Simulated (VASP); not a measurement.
# Hg4Pt (Im-3m) in VASP: notebook

Runs on Hg4Pt. Level: PBEsol. Tasks: relaxation of cell and atoms.

All numbers are computed with VASP 6.6.1; they aren't measurements. Logs are shortened: lines on timing, memory, paths and dates and some standing lists are left out, and cuts for length are marked.

### Step 1. The cell of the first run

Symmetry: Im-3m, No. 229, cubic system. Conventional cell: a = 6.116 Å, b = 6.116 Å, c = 6.116 Å, α = 90.00°, β = 90.00°, γ = 90.00°. Hg (site symmetry -3m) has 2 Pt at 2.65 Å and 6 Hg at 3.06 Å within 3.5 Å. Pt (site symmetry m-3m) has 8 Hg at 2.65 Å within 3.5 Å.

### Step 2. Relaxation of cell and atoms, PBEsol, target pressure 5 GPa, at which the enthalpy is minimised

The input, INCAR:

```
SYSTEM = Hg4Pt
ALGO = Fast
EDIFF = 1E-6
EDIFFG = -0.008
ENCUT = 600
GGA = PS
IBRION = 2
ISIF = 3
ISMEAR = 0
LASPH = .TRUE.
LCHARG = .FALSE.
LREAL = .FALSE.
LWAVE = .FALSE.
NELM = 100
NSW = 70
PREC = Accurate
PSTRESS = 50.0
SIGMA = 0.1
```

The input, KPOINTS:

```
k-points
0
G
  8 8 8
  0 0 0
```

The input, POSCAR:

```
Hg4Pt
1.0
   -3.0578763162      3.0578763162      3.0578763162
    3.0578763162     -3.0578763162      3.0578763162
    3.0578763162      3.0578763162     -3.0578763162
Hg Pt
4 1
Direct
    0.5000000000      0.5000000000      0.5000000000
    0.5000000000      0.0000000000      0.0000000000
    0.0000000000      0.0000000000      0.5000000000
    0.0000000000      0.5000000000      0.0000000000
    0.0000000000      0.0000000000      0.0000000000
```

Potentials or basis: VASP PAW PBE potentials, release 64 (Hg, Pt).

Command:

```console
$ cat potpaw_PBE.64/Hg/POTCAR potpaw_PBE.64/Pt/POTCAR > POTCAR
$ mpirun -np 1 vasp_std > vasp.out
```

OUTCAR:

```text
SYSTEM = Hg4Pt
   EDIFF = 1E-6
   EDIFFG = -0.008
   ENCUT = 600
   GGA = PS
   IBRION = 2
   ISIF = 3
   ISMEAR = 0
   LASPH = .TRUE.
   LREAL = .FALSE.
   NELM = 100
   NSW = 70
   PREC = Accurate
   PSTRESS = 50.0

 ion  position               nearest neighbor table
   1  0.500  0.500  0.500-   5 2.65   5 2.65   4 3.06   2 3.06   2 3.06   4 3.06   3 3.06   3 3.06

   2  0.500  0.000  0.000-   5 2.65   5 2.65   4 3.06   1 3.06   1 3.06   3 3.06   3 3.06   4 3.06

   3  0.000  0.000  0.500-   5 2.65   5 2.65   4 3.06   1 3.06   2 3.06   4 3.06   2 3.06   1 3.06

   4  0.000  0.500  0.000-   5 2.65   5 2.65   3 3.06   1 3.06   2 3.06   3 3.06   1 3.06   2 3.06

   5  0.000  0.000  0.000-   1 2.65   2 2.65   3 2.65   4 2.65   3 2.65   4 2.65   2 2.65   1 2.65

  LATTYP: Found a body centered cubic cell.
 ALAT       =     6.1157526324

  Lattice vectors:

 A1 = (  -3.0578763162,   3.0578763162,   3.0578763162)
 A2 = (   3.0578763162,  -3.0578763162,   3.0578763162)
 A3 = (   3.0578763162,   3.0578763162,  -3.0578763162)

Analysis of symmetry for initial positions (statically):
=====================================================================
 Subroutine PRICEL returns:
 Original cell was already a primitive cell.

 Routine SETGRP: Setting up the symmetry group for a
 body centered cubic supercell.

 Subroutine GETGRP returns: Found 48 space group operations
 (whereof 48 operations were pure point group operations)
 out of a pool of 48 trial point group operations.

The static configuration has the point symmetry O_h .

Analysis of symmetry for dynamics (positions and initial velocities):
=====================================================================
 Subroutine PRICEL returns:
 Original cell was already a primitive cell.

 Routine SETGRP: Setting up the symmetry group for a
 body centered cubic supercell.

 Subroutine GETGRP returns: Found 48 space group operations
 (whereof 48 operations were pure point group operations)
 out of a pool of 48 trial point group operations.

The dynamic configuration has the point symmetry O_h .

 Subroutine INISYM returns: Found 48 space group operations
 (whereof 48 operations are pure point group operations),
 and found     1 'primitive' translations

----------------------------------------------------------------------------------------

                                     Primitive cell

  volume of cell :     114.3720

  direct lattice vectors                    reciprocal lattice vectors
    -3.057876316  3.057876316  3.057876316     0.000000000  0.163512173  0.163512173
     3.057876316 -3.057876316  3.057876316     0.163512173  0.000000000  0.163512173
     3.057876316  3.057876316 -3.057876316     0.163512173  0.163512173  0.000000000

  length of vectors
     5.296397143  5.296397143  5.296397143     0.231241132  0.231241132  0.231241132

  position of ions in fractional coordinates (direct lattice)
     0.500000000  0.500000000  0.500000000
     0.500000000  0.000000000  0.000000000
     0.000000000  0.000000000  0.500000000
     0.000000000  0.500000000  0.000000000
     0.000000000  0.000000000  0.000000000

  ion indices of the primitive-cell ions
   primitive index   ion index
                 1           1
                 2           2
                 3           3
                 4           4
                 5           5

----------------------------------------------------------------------------------------

 KPOINTS: k-points

Automatic generation of k-mesh.
 Grid dimensions read from file:
 generate k-points for:    8    8    8

 Generating k-lattice:

  Cartesian coordinates                     Fractional coordinates (reciprocal lattice)
     0.000000000  0.020439022  0.020439022     0.125000000  0.000000000  0.000000000
     0.020439022  0.000000000  0.020439022     0.000000000  0.125000000  0.000000000
     0.020439022  0.020439022  0.000000000     0.000000000  0.000000000  0.125000000

  Length of vectors
     0.028905142  0.028905142  0.028905142

  Shift w.r.t. Gamma in fractional coordinates (k-lattice)
     0.000000000  0.000000000  0.000000000

 Subroutine IBZKPT returns following result:
 ===========================================

 Found     29 irreducible k-points:

 Following reciprocal coordinates:
            Coordinates               Weight
  0.000000  0.000000  0.000000      1.000000
  0.125000  0.000000  0.000000     12.000000
  0.250000  0.000000  0.000000     12.000000
  0.375000  0.000000  0.000000     12.000000
  0.500000  0.000000  0.000000      6.000000
  0.125000  0.125000  0.000000     24.000000
[... 16 lines left out ...]
 -0.250000  0.250000  0.250000      6.000000
 -0.375000  0.375000  0.250000     24.000000
 [... further k-points ...]
   k-points           NKPTS =     29   k-points in BZ     NKDIM =     29   number of bands    NBANDS=     34
   number of dos      NEDOS =    301   number of ions     NIONS =      5
   total plane-waves  NPLWV =  74088
   dimension x,y,z NGX =    42 NGY =   42 NGZ =   42
   dimension x,y,z NGXF=    84 NGYF=   84 NGZF=   84
   ions per type =               4   1
   NGX,Y,Z   is equivalent  to a cutoff of  13.18, 13.18, 13.18 a.u.
   NGXF,Y,Z  is equivalent  to a cutoff of  26.37, 26.37, 26.37 a.u.
 SYSTEM =  Hg4Pt
   PREC   = accura    normal or accurate (medium, high low for compatibility)
   ISTART =      0    job   : 0-new  1-cont  2-samecut
   ICHARG =      2    charge: 1-file 2-atom 10-const
   ISPIN  =      1    spin polarized calculation?
   LNONCOLLINEAR =      F non collinear calculations
   LSORBIT =      F    spin-orbit coupling
   LASPH  =      T    aspherical Exc in radial PAW
   ENCUT  =  600.0 eV  44.10 Ry    6.64 a.u.  10.58 10.58 10.58*2*pi/ulx,y,z
   NELM   =    100;   NELMIN=  2; NELMDL= -5     # of ELM steps
   EDIFF  = 0.1E-05   stopping-criterion for ELM
   LREAL  =      F    real-space projection
   EDIFFG = -.8E-02   stopping-criterion for IOM
   NSW    =     70    number of steps for IOM
   IBRION =      2    ionic relax: 0-MD 1-quasi-New 2-CG
   NFREE  =      1    steps in history (QN), initial steepest desc. (CG)
   ISIF   =      3    stress and relaxation
   ISYM   =      2    0-nonsym 1-usesym 2-fastsym
   POTIM  = 0.5000    time-step for ionic-motion
   TEBEG  =    0.0;   TEEND  =   0.0 temperature during run
   PSTRESS=   50.0 pullay stress
   NELECT =      58.0000    total number of electrons
   NUPDOWN=      -1.0000    fix difference up-down
   EMIN   =  10.00;   EMAX   =-10.00  energy-range for DOS
   EFERMI =   0.00;   METHOD = LEGACY
   ISMEAR =     0;   SIGMA  =   0.10  broadening in eV -4-tet -1-fermi 0-gaus
   EFERMI_NEDOS =   21; number of points for ismear=-14 and -15
   IALGO  =     68    algorithm
   IMIX   =      4    mixing-type and parameters
     AMIX     =   0.40;   BMIX     =  1.00
     AMIX_MAG =   1.60;   BMIX_MAG =  1.00
  volume/ion in A,a.u.               =      22.87       154.36
  Fermi-wavevector in a.u.,A,eV,Ry     =   1.305502  2.467041 23.188896  1.704336
  Thomas-Fermi vector in A             =   2.436367
   LORBIT       =      0    0 simple, 1 ext, 2 COOP (PROOUT), +10 PAW based schemes
   GGA     = PS    functional components
   LHFCALC =     F    Hartree Fock is set to
   AEXX    =    0.0000 exact exchange contribution
   IVDW    =     0    specifies the selected vdW correction
   LEPSILON=     F    determine dielectric tensor
   LRPA    =     F    only Hartree local field effects (RPA)
 conjugate gradient relaxation of ions
 non-spin polarized calculation
 RMM-DIIS sequential band-by-band and
 Gauss-broadening in eV      SIGMA  =   0.10
  energy-cutoff  :      600.00
  volume of cell :      114.37
 maximum number of plane-waves:      3884
   NGX = 21   NGY = 21   NGZ = 21

--------------------------------------- Ionic step        1  -------------------------------------------

 number of electron      57.9999993 magnetization

 Free energy of the ion-electron system (eV)
  ---------------------------------------------------
  ext. energy  EPLUGINS =         0.00000000
  ---------------------------------------------------
  free energy    TOTEN  =        -9.68475111 eV

  energy without entropy =       -9.67891668  energy(sigma->0) =       -9.68183389

------------------------ aborting loop because EDIFF is reached ----------------------------------------

  FORCE on cell =-STRESS in cart. coord.  units (eV):
  Direction    XX          YY          ZZ          XY          YZ          ZX
  --------------------------------------------------------------------------------------
  -------------------------------------------------------------------------------------
  Total        4.3730356      4.3730356      4.3730356      0.0000000      0.0000000      0.0000000
  in kB       61.2595580     61.2595580     61.2595580      0.0000000      0.0000000      0.0000000
  external PRESSURE =      11.2595580 kB  Pullay stress =      50.0000000 kB
[... 67 lines left out ...]
  enthalpy is  TOTEN    =        -6.1127100116 eV   P V=        3.6529545773

--------------------------------------- Ionic step        3  -------------------------------------------

 number of electron      57.9999998 magnetization

 Free energy of the ion-electron system (eV)
  ---------------------------------------------------
  ext. energy  EPLUGINS =         0.00000000
  ---------------------------------------------------
  free energy    TOTEN  =        -9.72479473 eV

  energy without entropy =       -9.71892367  energy(sigma->0) =       -9.72185920

 E-fermi :   3.4893     XC(G=0): -10.9214

 val. band max:        3.4130956537   @ k =   0.5000   0.5000   0.3750
 cond. band min:       3.5247394836   @ k =   0.1250   0.0000   0.0000
 fundamental gap:      0.1116438299
 Fermi energy:         3.4893187646

 k-point     1 :       0.0000    0.0000    0.0000
  band No.  band energies     occupation
      1      -6.3889      2.00000
      2      -5.0160      2.00000
      3      -5.0160      2.00000
      4      -4.9344      2.00000
      5      -4.9344      2.00000
      6      -4.9344      2.00000
[... 877 lines left out ...]
     33       6.8590      0.00000
     34       7.7343      0.00000

 [... further k-points ...]

------------------------ aborting loop because EDIFF is reached ----------------------------------------

  FORCE on cell =-STRESS in cart. coord.  units (eV):
  Direction    XX          YY          ZZ          XY          YZ          ZX
  --------------------------------------------------------------------------------------
  -------------------------------------------------------------------------------------
  Total        3.5957270      3.5957270      3.5957270      0.0000000      0.0000000     -0.0000000
  in kB       49.8672876     49.8672876     49.8672876      0.0000000      0.0000000     -0.0000000
  external PRESSURE =      -0.1327124 kB  Pullay stress =      50.0000000 kB
[... 20 lines left out ...]
  FREE ENERGIE OF THE ION-ELECTRON SYSTEM (eV)
  ---------------------------------------------------
  free  energy   TOTEN  =        -9.7247947328 eV

  energy  without entropy=       -9.7189236694  energy(sigma->0) =       -9.72185920

  enthalpy is  TOTEN    =        -6.1194983374 eV   P V=        3.6052963954

 reached required accuracy - stopping structural energy minimisation
```

It took 4.4 min on 1 thread of Intel Xeon 6975P-C, shared host; peak memory 0.35 GiB.

Results:

- Free energy: -9.7248 eV
- Relaxed volume: 23.11 Å³/atom
- Relaxed cell: a = 5.314 Å, b = 5.314 Å, c = 5.314 Å, α = 109.47°, β = 109.47°, γ = 109.47°
- Space group after relaxing (to 0.05 Å): Im-3m (No. 229)
- Energy change on relaxing (the enthalpy is what falls): -8.0 meV/atom
- Ionic steps: 3
- Pressure after relaxing: 5.0 GPa
- Band gap on the k mesh: zero (band 29 reaches 3.62 eV, above the bottom of band 30 at 2.94 eV)

Step by step:
```csv
step,energy change (eV),largest force (eV/Å),pressure (GPa),volume (Å³)
1,0.0000,0.0000,6.13,114.37
2,-0.0809,0.0000,3.60,117.05
3,-0.0400,0.0000,4.99,115.53
```

Final structure:
```
Hg Pt
1.0
    -3.06813    3.06813    3.06813
     3.06813   -3.06813    3.06813
     3.06813    3.06813   -3.06813
Hg Pt
4 1
Direct
  0.50000 0.50000 0.50000
  0.50000 0.00000 0.00000
  0.00000 0.00000 0.50000
  0.00000 0.50000 0.00000
  0.00000 0.00000 0.00000
```

Levels at points of the mesh, in eV from the Fermi level:
| k point | band 27 | band 28 | band 29 | band 30 | band 31 | band 32 |
| --- | --- | --- | --- | --- | --- | --- |
| (0.00, 0.00, 0.00) | -0.09 | -0.09 | -0.09 | 1.01 | 1.01 | 1.01 |
| (0.50, 0.00, 0.00) | -2.57 | -2.43 | 0.07 | 0.81 | 1.28 | 3.61 |
| (0.50, 0.50, 0.50) | -3.53 | -3.53 | -3.53 | -0.55 | -0.55 | 3.18 |

Caveat: the cell is relaxed towards a set pressure, so the enthalpy falls and the energy may rise; the PAW data sets were made with another functional, which shifts forces and pressure a little; spin-orbit coupling is left out, which moves the levels of the heavy elements.

### Step 3. Relaxation of cell and atoms, PBEsol, target pressure 2 GPa, at which the enthalpy is minimised

This run uses another cell than the first one, of 23.70 Å³/atom, 1.036 times its volume.

The input, INCAR:

```
ALGO = Fast
EDIFF = 1E-7
EDIFFG = -0.008
ENCUT = 600
GGA = PS
IBRION = 2
ISIF = 3
ISMEAR = 0
LASPH = T
LCHARG = F
LREAL = F
LWAVE = F
NELM = 100
NSW = 70
PREC = Accurate
PSTRESS = 20.0
SIGMA = 0.1
```

The input, KPOINTS:

```
k-points
0
Gamma
  8 8 8
```

POSCAR, as its differences from that of step 2:

```diff
@@ -2,5 +2,5 @@
 1.0
-   -3.0578763162      3.0578763162      3.0578763162
-    3.0578763162     -3.0578763162      3.0578763162
-    3.0578763162      3.0578763162     -3.0578763162
+   -3.0944477645      3.0944477645      3.0944477645
+    3.0944477645     -3.0944477645      3.0944477645
+    3.0944477645      3.0944477645     -3.0944477645
 Hg Pt
```

Potentials or basis: VASP PAW PBE potentials, release 64 (Hg, Pt).

Command:

```console
$ cat potpaw_PBE.64/Hg/POTCAR potpaw_PBE.64/Pt/POTCAR > POTCAR
$ mpirun -np 1 vasp_std > vasp.out
```

It took 6.5 min on 1 thread of Intel Xeon 6975P-C, shared host; peak memory 0.41 GiB.

It converged, with:

```
Free energy                                            : -9.8002 eV
Relaxed volume                                         : 23.80 Å³/atom
Relaxed cell                                           : a = 5.367 Å, b = 5.367 Å, c = 5.367 Å, α = 109.47°, β = 109.47°, γ = 109.47°
Space group after relaxing (to 0.05 Å)                 : Im-3m (No. 229)
Energy change on relaxing (the enthalpy is what falls) : -1.3 meV/atom
Ionic steps                                            : 3
Pressure after relaxing                                : 2.0 GPa
Band gap on the k mesh                                 : zero (band 29 reaches 3.40 eV, above the bottom of band 30 at 2.75 eV)
```

Step by step:
```
step  energy change (eV)  largest force (eV/Å)  pressure (GPa)  volume (Å³)
   1              0.0000                0.0000            2.38       118.52
   2             -0.0121                0.0000            1.62       119.50
   3             -0.0065                0.0000            2.00       119.00
```

Final structure:
```
Hg Pt
1.0
    -3.09856    3.09856    3.09856
     3.09856   -3.09856    3.09856
     3.09856    3.09856   -3.09856
Hg Pt
4 1
Cartesian
  1.5493 1.5493 1.5493
  -1.5493 1.5493 1.5493
  1.5493 1.5493 -1.5493
  1.5493 -1.5493 1.5493
  0.0000 0.0000 0.0000
```

Levels at points of the mesh, in eV from the Fermi level:
```csv
k point,band 27,band 28,band 29,band 30,band 31,band 32
"(0.00, 0.00, 0.00)",-0.09,-0.09,-0.09,1.02,1.02,1.02
"(0.50, 0.00, 0.00)",-2.57,-2.49,0.07,0.67,1.20,3.51
"(0.50, 0.50, 0.50)",-3.60,-3.60,-3.60,-0.53,-0.53,2.89
```

Caveat: the cell is relaxed towards a set pressure, so the enthalpy falls and the energy may rise; the PAW data sets were made with another functional, which shifts forces and pressure a little; spin-orbit coupling is left out, which moves the levels of the heavy elements.

### Step 4. Relaxation of cell and atoms, PBEsol, target pressure -2 GPa, at which the enthalpy is minimised

This run uses another cell than the first one, of 24.63 Å³/atom, 1.077 times its volume.

The input, INCAR:

```
ALGO = Fast
EDIFF = 1E-6
EDIFFG = -0.008
ENCUT = 600
GGA = PS
IBRION = 2
ISIF = 3
ISMEAR = 0
LASPH = T
LCHARG = F
LREAL = F
LWAVE = F
NELM = 80
NSW = 70
PREC = Accurate
PSTRESS = -20.0
SIGMA = 0.1
```

KPOINTS is that of step 3.

POSCAR, as its differences from that of step 3:

```diff
@@ -2,5 +2,5 @@
 1.0
-   -3.0944477645      3.0944477645      3.0944477645
-    3.0944477645     -3.0944477645      3.0944477645
-    3.0944477645      3.0944477645     -3.0944477645
+   -3.1343755366      3.1343755366      3.1343755366
+    3.1343755366     -3.1343755366      3.1343755366
+    3.1343755366      3.1343755366     -3.1343755366
 Hg Pt
```

Command:

```console
$ cat potpaw_PBE.64/Hg/POTCAR potpaw_PBE.64/Pt/POTCAR > POTCAR
$ mpirun -np 1 vasp_std > vasp.out
```

Run time: 6.8 min. Hardware: 1 thread of Intel Xeon 6975P-C, shared host; peak memory 0.41 GiB.

The run converged. Its results:

| Property | Result |
| --- | --- |
| Free energy | -9.7967 eV |
| Relaxed volume | 25.01 Å³/atom |
| Relaxed cell | a = 5.456 Å, b = 5.456 Å, c = 5.456 Å, α = 109.47°, β = 109.47°, γ = 109.47° |
| Space group after relaxing (to 0.05 Å) | Im-3m (No. 229) |
| Energy change on relaxing (the enthalpy is what falls) | +3.4 meV/atom |
| Ionic steps | 3 |
| Pressure after relaxing | -2.0 GPa |
| Band gap on the k mesh | zero (band 29 reaches 3.06 eV, above the bottom of band 30 at 2.44 eV) |

The path:
```csv
step,energy change (eV),largest force (eV/Å),pressure (GPa),volume (Å³)
1,0.0000,0.0000,-0.90,123.17
2,0.0341,0.0000,-2.64,126.22
3,0.0170,0.0000,-2.00,125.04
```

Final structure:
```yaml
crystal:
  lattice:
    - [-3.15017, 3.15017, 3.15017]
    - [3.15017, -3.15017, 3.15017]
    - [3.15017, 3.15017, -3.15017]
  atoms:
    - { symbol: Hg, position: [0.50000, 0.50000, 0.50000] }
    - { symbol: Hg, position: [0.50000, 0.00000, 0.00000] }
    - { symbol: Hg, position: [0.00000, 0.00000, 0.50000] }
    - { symbol: Hg, position: [0.00000, 0.50000, 0.00000] }
    - { symbol: Pt, position: [0.00000, 0.00000, 0.00000] }
```

Levels at points of the mesh, in eV from the Fermi level:
```tsv
k point	band 25	band 26	band 27	band 28	band 29	band 30	band 31	band 32	band 33	band 34
(0.00, 0.00, 0.00)	-2.28	-2.28	-0.07	-0.07	-0.07	1.03	1.03	1.03	1.40	1.40
(0.50, 0.00, 0.00)	-3.23	-2.64	-2.59	-2.57	0.07	0.44	1.06	3.34	4.26	4.27
(0.50, 0.50, 0.50)	-3.71	-3.71	-3.68	-3.68	-3.68	-0.50	-0.50	2.43	4.92	4.92
```

Caveat: the cell is relaxed towards a set pressure, so the enthalpy falls and the energy may rise; the PAW data sets were made with another functional, which shifts forces and pressure a little; spin-orbit coupling is left out, which moves the levels of the heavy elements. Zero-point motion and thermal expansion aren't in these numbers.

### Step 5. Summary

| cell | gap on the mesh (eV) | pressure (GPa) |
| --- | --- | --- |
| relaxed to 5 GPa from a = 5.296 Å, angles 109.5°, 5 atoms | none | 5.0 |
| relaxed to 2 GPa from a = 5.360 Å, angles 109.5°, 5 atoms | none | 2.0 |
| relaxed to -2 GPa from a = 5.429 Å, angles 109.5°, 5 atoms | none | -2.0 |

Alike in all rows: task relaxation of cell and atoms; level PBEsol; potentials or basis VASP PAW PBE potentials, release 64 (Hg, Pt); no spin polarisation; k mesh 8 × 8 × 8; cutoff (eV) 600; smearing gaussian 0.1 eV.

Caveats: the cell is relaxed towards a set pressure, so the enthalpy falls and the energy may rise; the PAW data sets were made with another functional, which shifts forces and pressure a little; spin-orbit coupling is left out, which moves the levels of the heavy elements.

Absolute energies hang on the potentials; compare differences alone.
